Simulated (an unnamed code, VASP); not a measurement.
This is a calculation of NaMg3O4 for the unnamed code.

File input.yaml:

```yaml
crystal:
  lattice:
    - [4.35375365, 0.0, 0.0]
    - [0.0, 4.35375365, 0.0]
    - [0.0, 0.0, 4.35375365]
  atoms:
    - { symbol: Mg, position: [0.5, 0.5, 0.0] }
    - { symbol: Mg, position: [0.5, 0.0, 0.5] }
    - { symbol: Mg, position: [0.0, 0.5, 0.5] }
    - { symbol: Na, position: [0.0, 0.0, 0.0] }
    - { symbol: O, position: [0.0, 0.5, 0.0] }
    - { symbol: O, position: [0.0, 0.0, 0.5] }
    - { symbol: O, position: [0.5, 0.5, 0.5] }
    - { symbol: O, position: [0.5, 0.0, 0.0] }
hamiltonian:
  xc: rpbe
  pseudopotentials: { kind: paw }
  dispersion: d3bj
kpoints:
  mp_grid: { grid: [6, 6, 6] }
scf:
  occupations: { method: gaussian, width: 0.05 }
output:
  forces: true
  stress: true
  eigenvalues: true
  efg: {}
```

Potentials or basis: unnamed-code PAW.

Launch:

```console
$ dft run input.yaml --threads 4 --pin off --max-ram 11264MiB --backend cpu --events-out ev --progress --plain --runs-dir out
```

Problem. Translate it to VASP 6.6.1. Potentials there: VASP PAW PBE potentials, release 64 (Mg, Na_pv, O).

Solution. As run (the cutoff follows the program's own potentials):

Contents of INCAR:

```
SYSTEM = NaMg3O4
ALGO = Normal
EDIFF = 1E-8
ENCUT = 520
GGA = RP
ISIF = 2
ISMEAR = 0
IVDW = 12
LASPH = .True.
LCHARG = .False.
LEFG = .True.
LREAL = .False.
LWAVE = .False.
NELM = 100
PREC = Accurate
SIGMA = 0.05
```

KPOINTS

```
k-points
0
Gamma
  6 6 6
  0 0 0
```

The input POSCAR:

```
NaMg3O4
1.0
    4.3537536500      0.0000000000      0.0000000000
    0.0000000000      4.3537536500      0.0000000000
    0.0000000000      0.0000000000      4.3537536500
Mg Na O
3 1 4
Direct
    0.5000000000      0.5000000000      0.0000000000
    0.5000000000      0.0000000000      0.5000000000
    0.0000000000      0.5000000000      0.5000000000
    0.0000000000      0.0000000000      0.0000000000
    0.0000000000      0.5000000000      0.0000000000
    0.0000000000      0.0000000000      0.5000000000
    0.5000000000      0.5000000000      0.5000000000
    0.5000000000      0.0000000000      0.0000000000
```

Potentials or basis: VASP PAW PBE potentials, release 64 (Mg, Na_pv, O).

Command:

```sh
$ cat potpaw_PBE.64/Mg/POTCAR potpaw_PBE.64/Na_pv/POTCAR potpaw_PBE.64/O/POTCAR > POTCAR
$ mpirun -np 1 vasp_std > vasp.out
```

Both were run:

|  | VASP | unnamed code | unnamed code less VASP |
| --- | --- | --- | --- |
| gap on the k mesh at the Fermi level (eV) | none | none | - |
| pressure (GPa) | -18.9 | -18.4 | +0.51 |
| dispersion energy (meV/atom) | -1162.2 | -1162.3 | -0.04 |
| Vzz of the field gradient on the site that differs most (V/Å²) | 0.4 | 1.1 | +0.70 |

A gap of «none» marks a metal or a gap that the smearing closes. The two sets of potentials don't hold the same shells in valence.

Caveats: so large a pressure means that the cell lies far from this level's equilibrium, or that cutoff or potentials fall short; an odd number of electrons without spin polarisation forces a metal; a magnetic or distorted state may lie lower; pairwise dispersion overbinds metals, which lowers pressure and volume; the potentials were made for another functional, which shifts forces and pressure (VASP); the pressure holds a Pulay correction of +0.5 GPa for the finite cutoff (unnamed code); the PAW data sets come from PBE, with cores solved anew for the run's functional, which leaves a small shift of forces and pressure (unnamed code).

How long it took:

- unnamed code: 1.5 s of wall time on 4 threads of an Arm Neoverse V1, started by `dft run input.yaml --threads 4 --pin off --max-ram 11264MiB --backend cpu --events-out ev --progress --plain --runs-dir out`.

Each run was timed once on a shared host, so it is rough. A time includes anything else that the run computed. The unnamed code was a development build. These times show the scale of the cost.
